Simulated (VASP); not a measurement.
# How k-mesh and plane-wave cutoff change a VASP run on AlNi3, part 3 of 3

A convergence test on AlNi3: the k-mesh and plane-wave cutoff. The series runs use LDA. The start is a computed cell from the Materials Project.

VASP 6.6.1; LDA, spin-polarised from a ferromagnetic start; plane waves and PAW (Al, Ni).

Still holding for the runs below: The magnetic state follows from one typed start and may not be the lowest. The k-mesh is coarse for a metal.

So far. Step 13 (Plane-wave cutoff: ENCUT = 270): Against the run before the energy moves by -28.31 meV an atom and the pressure by +12.62 GPa, after 16 cycles in 9.2 s.

### 14. Plane-wave cutoff: ENCUT = 310

The input, INCAR:

```
SYSTEM = AlNi3
PREC = Accurate
ENCUT = 310
EDIFF = 1E-06
NELM = 100
ISMEAR = -1
SIGMA = 0.05
LREAL = .FALSE.
ALGO = Normal
GGA = CA
NBANDS = 26
ISPIN = 2
MAGMOM = 0 1 1 1
LASPH = .TRUE.
LMAXMIX = 4
LORBIT = 11
LWAVE = .FALSE.
LCHARG = .FALSE.
KPAR = 4
ISIF = 2
```

The input, POSCAR:

```
AlNi3
1.0
    3.5230547267      0.0000000000      0.0000000000
    0.0000000000      3.5230547267      0.0000000000
    0.0000000000      0.0000000000      3.5230547267
Al Ni
1 3
Direct
    0.0000000000      0.0000000000      0.0000000000
    0.0000000000      0.5000000000      0.5000000000
    0.5000000000      0.0000000000      0.5000000000
    0.5000000000      0.5000000000      0.0000000000
```

The input, KPOINTS:

```
Automatic mesh
0
Gamma
6 6 6
0 0 0
```

Potentials, in the order of the species: Al and Ni (PBE family, release 64).

Run with:

```bash
$ mpirun -np 4 vasp_std
```

What it wrote:

```text
[... set-up lines as in an earlier step ...]
 entering main loop
       N       E                     dE             d eps       ncg     rms          rms(c)
DAV:   1     0.139569933813E+03    0.13957E+03   -0.10190E+04  2184   0.111E+03
DAV:   2    -0.240486832280E+02   -0.16362E+03   -0.15198E+03  2084   0.247E+02
DAV:   3    -0.305615616112E+02   -0.65129E+01   -0.62963E+01  2366   0.650E+01
DAV:   4    -0.306601693724E+02   -0.98608E-01   -0.98546E-01  2434   0.735E+00
[...]
DAV:  14    -0.258608312259E+02   -0.85633E-05   -0.70881E-06  2256   0.438E-02    0.183E-02
DAV:  15    -0.258608330740E+02   -0.18481E-05   -0.25369E-06  1612   0.228E-02    0.816E-03
DAV:  16    -0.258608332020E+02   -0.12806E-06   -0.46152E-07  1076   0.724E-03
   1 F= -.25860833E+02 E0= -.25841104E+02  d E =-.394587E-01  mag=     0.4811
```

Wall time 10 s (4 MPI ranks of Intel Xeon Platinum 8375C at 2.90GHz (Ice Lake), shared host); peak memory 0.49 GiB.

From OUTCAR (step 14):

```text
  Total       -1.8027078     -1.8027078     -1.8027078      0.0000000      0.0000000     -0.0000000
  in kB      -66.0507514    -66.0507514    -66.0507514      0.0000000      0.0000000     -0.0000000
  external PRESSURE =     -66.0507514 kB  Pullay stress =       0.0000000 kB

  FREE ENERGIE OF THE ION-ELECTRON SYSTEM (eV)
  ---------------------------------------------------
  free  energy   TOTEN  =       -25.8608332020 eV

  energy  without entropy=      -25.8213745464  energy(sigma->0) =      -25.84110387

 magnetization (x)
# of ion       s       p       d       tot
------------------------------------------
    1        0.001  -0.005   0.000  -0.004
    2       -0.001  -0.003   0.169   0.165
    3       -0.001  -0.003   0.169   0.165
    4       -0.001  -0.003   0.169   0.165
--------------------------------------------------
tot         -0.002  -0.012   0.507   0.492

[... 2 parts as in an earlier step ...]

[... 2 further parts left out ...]
[key lines of the parts left out:]
E-fermi :   9.5330
```

Against the run before the energy moves by -6.15 meV an atom and the pressure by +2.41 GPa, after 16 cycles in 10 s.

### 15. Plane-wave cutoff: ENCUT = 350

INCAR: that of step 14 with these lines changed.

```diff
@@ -2,3 +2,3 @@
 PREC = Accurate
-ENCUT = 310
+ENCUT = 350
 EDIFF = 1E-06
```

POSCAR is that of step 14.

KPOINTS is that of step 14.

Run with:

```bash
$ mpirun -np 4 vasp_std
```

What it wrote:

```text
[... set-up lines as in an earlier step ...]
 entering main loop
       N       E                     dE             d eps       ncg     rms          rms(c)
DAV:   1     0.154615010181E+03    0.15462E+03   -0.10973E+04  2152   0.122E+03
DAV:   2    -0.228196392318E+02   -0.17743E+03   -0.16544E+03  2088   0.263E+02
DAV:   3    -0.305550304707E+02   -0.77354E+01   -0.74145E+01  2372   0.729E+01
DAV:   4    -0.306763538634E+02   -0.12132E+00   -0.12122E+00  2470   0.841E+00
[...]
DAV:  14    -0.258541634721E+02   -0.80861E-05   -0.69213E-06  2268   0.439E-02    0.182E-02
DAV:  15    -0.258541652301E+02   -0.17579E-05   -0.22210E-06  1538   0.220E-02    0.867E-03
DAV:  16    -0.258541653780E+02   -0.14798E-06   -0.49131E-07  1078   0.735E-03
   1 F= -.25854165E+02 E0= -.25834394E+02  d E =-.395428E-01  mag=     0.4801
```

Elapsed: 8.4 s, on 4 MPI ranks; peak memory 0.53 GiB; 30 s of CPU time.

OUTCAR, selected parts (step 15):

```text
  Total       -1.9097793     -1.9097793     -1.9097793     -0.0000000      0.0000000     -0.0000000
  in kB      -69.9738207    -69.9738207    -69.9738207     -0.0000000      0.0000000     -0.0000000
  external PRESSURE =     -69.9738207 kB  Pullay stress =       0.0000000 kB

  FREE ENERGIE OF THE ION-ELECTRON SYSTEM (eV)
  ---------------------------------------------------
  free  energy   TOTEN  =       -25.8541653780 eV

  energy  without entropy=      -25.8146225843  energy(sigma->0) =      -25.83439398

 magnetization (x)
# of ion       s       p       d       tot
------------------------------------------
    1        0.001  -0.004   0.000  -0.004
    2       -0.001  -0.002   0.168   0.165
    3       -0.001  -0.002   0.168   0.165
    4       -0.001  -0.002   0.168   0.165
--------------------------------------------------
tot         -0.002  -0.012   0.505   0.491

[... 2 parts as in an earlier step ...]

[... 2 further parts left out ...]
[key lines of the parts left out:]
E-fermi :   9.5283
```

Against the run before the energy moves by +1.68 meV an atom and the pressure by -0.39 GPa, after 16 cycles in 8.4 s.

### 16. Plane-wave cutoff: ENCUT = 430

INCAR: that of step 15 with these lines changed.

```diff
@@ -2,3 +2,3 @@
 PREC = Accurate
-ENCUT = 350
+ENCUT = 430
 EDIFF = 1E-06
```

POSCAR is that of step 15.

KPOINTS is that of step 15.

Run with:

```bash
$ mpirun -np 4 vasp_std
```

What it wrote:

```text
[... set-up lines as in an earlier step ...]
 entering main loop
       N       E                     dE             d eps       ncg     rms          rms(c)
DAV:   1     0.173161702185E+03    0.17316E+03   -0.12672E+04  2136   0.144E+03
DAV:   2    -0.209608444141E+02   -0.19412E+03   -0.18119E+03  2082   0.286E+02
DAV:   3    -0.305310424615E+02   -0.95702E+01   -0.91478E+01  2424   0.841E+01
DAV:   4    -0.306875249669E+02   -0.15648E+00   -0.15629E+00  2438   0.996E+00
[...]
DAV:  14    -0.258407039902E+02   -0.76611E-05   -0.66250E-06  2226   0.434E-02    0.176E-02
DAV:  15    -0.258407056995E+02   -0.17094E-05   -0.20860E-06  1492   0.215E-02    0.866E-03
DAV:  16    -0.258407058493E+02   -0.14977E-06   -0.49508E-07  1090   0.740E-03
   1 F= -.25840706E+02 E0= -.25820856E+02  d E =-.396999E-01  mag=     0.4770
```

Run time: 11 s. Hardware: 4 MPI ranks; peak memory 0.55 GiB.

Parts of OUTCAR (step 16):

```text
  Total       -1.8500510     -1.8500510     -1.8500510     -0.0000000     -0.0000000      0.0000000
  in kB      -67.7853930    -67.7853930    -67.7853930     -0.0000000     -0.0000000      0.0000000
  external PRESSURE =     -67.7853930 kB  Pullay stress =       0.0000000 kB

  FREE ENERGIE OF THE ION-ELECTRON SYSTEM (eV)
  ---------------------------------------------------
  free  energy   TOTEN  =       -25.8407058493 eV

  energy  without entropy=      -25.8010059115  energy(sigma->0) =      -25.82085588

 magnetization (x)
# of ion       s       p       d       tot
------------------------------------------
    1        0.001  -0.004   0.000  -0.004
    2       -0.001  -0.002   0.167   0.164
    3       -0.001  -0.002   0.167   0.164
    4       -0.001  -0.002   0.167   0.164
--------------------------------------------------
tot         -0.002  -0.012   0.501   0.487

[... 2 parts as in an earlier step ...]

[... 2 further parts left out ...]
[key lines of the parts left out:]
E-fermi :   9.5213
```

Against the run before the energy moves by +3.38 meV an atom and the pressure by +0.22 GPa, after 16 cycles in 11 s.

### 17. Plane-wave cutoff: ENCUT = 540

INCAR: that of step 16 with these lines changed.

```diff
@@ -2,3 +2,3 @@
 PREC = Accurate
-ENCUT = 430
+ENCUT = 540
 EDIFF = 1E-06
```

POSCAR is that of step 16.

KPOINTS is that of step 16.

Run with:

```bash
$ mpirun -np 4 vasp_std
```

What it wrote:

```text
[... set-up lines as in an earlier step ...]
 entering main loop
       N       E                     dE             d eps       ncg     rms          rms(c)
DAV:   1     0.192971266436E+03    0.19297E+03   -0.14615E+04  2112   0.169E+03
DAV:   2    -0.194181941938E+02   -0.21239E+03   -0.19811E+03  2080   0.313E+02
DAV:   3    -0.305024180265E+02   -0.11084E+02   -0.10588E+02  2300   0.940E+01
DAV:   4    -0.306869702707E+02   -0.18455E+00   -0.18428E+00  2468   0.112E+01
[...]
DAV:  14    -0.258391072711E+02   -0.76182E-05   -0.66209E-06  2274   0.438E-02    0.169E-02
DAV:  15    -0.258391088899E+02   -0.16188E-05   -0.21705E-06  1546   0.218E-02    0.826E-03
DAV:  16    -0.258391089810E+02   -0.91063E-07   -0.47176E-07  1092   0.719E-03
   1 F= -.25839109E+02 E0= -.25819253E+02  d E =-.397122E-01  mag=     0.4767
```

Run time: 17 s. Hardware: 4 MPI ranks; peak memory 0.65 GiB; 64 s of CPU time.

Parts of OUTCAR (step 17):

```text
  Total       -1.7969499     -1.7969499     -1.7969499     -0.0000000      0.0000000     -0.0000000
  in kB      -65.8397814    -65.8397814    -65.8397814     -0.0000000      0.0000000     -0.0000000
  external PRESSURE =     -65.8397814 kB  Pullay stress =       0.0000000 kB

  FREE ENERGIE OF THE ION-ELECTRON SYSTEM (eV)
  ---------------------------------------------------
  free  energy   TOTEN  =       -25.8391089810 eV

  energy  without entropy=      -25.7993967608  energy(sigma->0) =      -25.81925287

[... 3 parts as in an earlier step ...]

[... 2 further parts left out ...]
[key lines of the parts left out:]
E-fermi :   9.5207
```

Against the run before the energy moves by +0.40 meV an atom and the pressure by +0.19 GPa, after 16 cycles in 17 s.

### 18. The plane-wave cutoff series as a table

This step: convergence of LDA results with the cutoff; plane waves and PAW (VASP 6.6.1).

No new run; the numbers come from the runs before.

Differences are taken from the run with ENCUT = 540. Results of the series, by row:

| setting | status | energy less the reference (meV/atom) | pressure (GPa) | moment (μB) | SCF cycles | wall time (s) |
| --- | --- | --- | --- | --- | --- | --- |
| ENCUT = 160 | converged | 2305 | -369.7 | -2.00e-4 | 14 | 4.6 |
| ENCUT = 200 | converged | 234.9 | -86.45 | 5.00e-4 | 17 | 4.6 |
| ENCUT = 240 | converged | 29 | -21.63 | 0.4573 | 16 | 5.8 |
| ENCUT = 270 | converged | 0.6826 | -9.013 | 0.4766 | 16 | 9.2 |
| ENCUT = 310 | converged | -5.463 | -6.605 | 0.4811 | 16 | 10 |
| ENCUT = 350 | converged | -3.785 | -6.997 | 0.4801 | 16 | 8.4 |
| ENCUT = 430 | converged | -0.4008 | -6.779 | 0.477 | 16 | 11 |
| ENCUT = 540 | converged | 0 | -6.584 | 0.4767 | 16 | 17.2 |

### 19. Outcome

```yaml
k_mesh_from_which_the_energy_stays_within_10_mev_atom_of_the_reference: 6 6 6
k_mesh_from_which_the_energy_stays_within_1_mev_atom_of_the_reference: 6 6 6
k_mesh_from_which_the_pressure_stays_within_0p2_gpa_of_the_reference: 6 6 6
spread_of_the_pressure_over_the_k_mesh: 1.50 GPa
spread_of_the_energy_over_the_k_mesh: 70.9 meV/atom
plane_wave_cutoff_from_which_the_energy_stays_within_10_mev_atom_of_the_reference: ENCUT = 270
plane_wave_cutoff_from_which_the_energy_stays_within_1_mev_atom_of_the_reference: ENCUT = 430
plane_wave_cutoff_from_which_the_pressure_stays_within_0p2_gpa_of_the_reference: ENCUT = 430
spread_of_the_pressure_over_the_plane_wave_cutoff: 363 GPa
spread_of_the_energy_over_the_plane_wave_cutoff: 2311 meV/atom
```

What this shows: From 6 6 6 on, the energy stays within 1 meV an atom of the reference, at 39 % of its time. The pressure holds within 0.2 GPa from 6 6 6 on. The energy swings above and below the reference, since the sum over k-points is not variational. A metal's Fermi surface slows this convergence. From ENCUT = 430 on, the energy stays within 1 meV an atom of the reference, at 64 % of its time. The pressure holds within 0.2 GPa from ENCUT = 430 on. These cutoffs are 0.6 to 2 times the default of the data sets, about 270 eV; at the default the run is off by +0.7 meV an atom, -2.43 GPa, and at 1.3 times by -3.8 meV an atom, -0.41 GPa. Energy differences between like cells converge faster than these totals. Differences are taken from the run with 12 12 12, which is itself not the exact limit. Forces vanish by symmetry in this cell, so the series can't test them. The run at 2 2 2 is over 30 meV an atom or 2 GPa off and describes the material poorly. The runs at ENCUT = 160; ENCUT = 200; ENCUT = 240; ENCUT = 270 are over 30 meV an atom or 2 GPa off and describe the material poorly.

[Lines on the potential files, build, host, timing and source positions are cut from VASP's logs without a mark.]

[Logs are printed without paths, hosts, clocks, repeated set-up lines and the standing remarks that a program may print on its own settings, such as how far it seeks lower states.]

[Hosts, paths, dates, database ids (printed as entryN), source tags and the programs' standing remarks are cut or masked in the printed files.]

[A measured line is paired with the nearest computed mode of its activity, which favours agreement.]

[In band tables of VASP the shares of atoms and orbitals are scaled to a sum of 1 inside the atoms' spheres.]
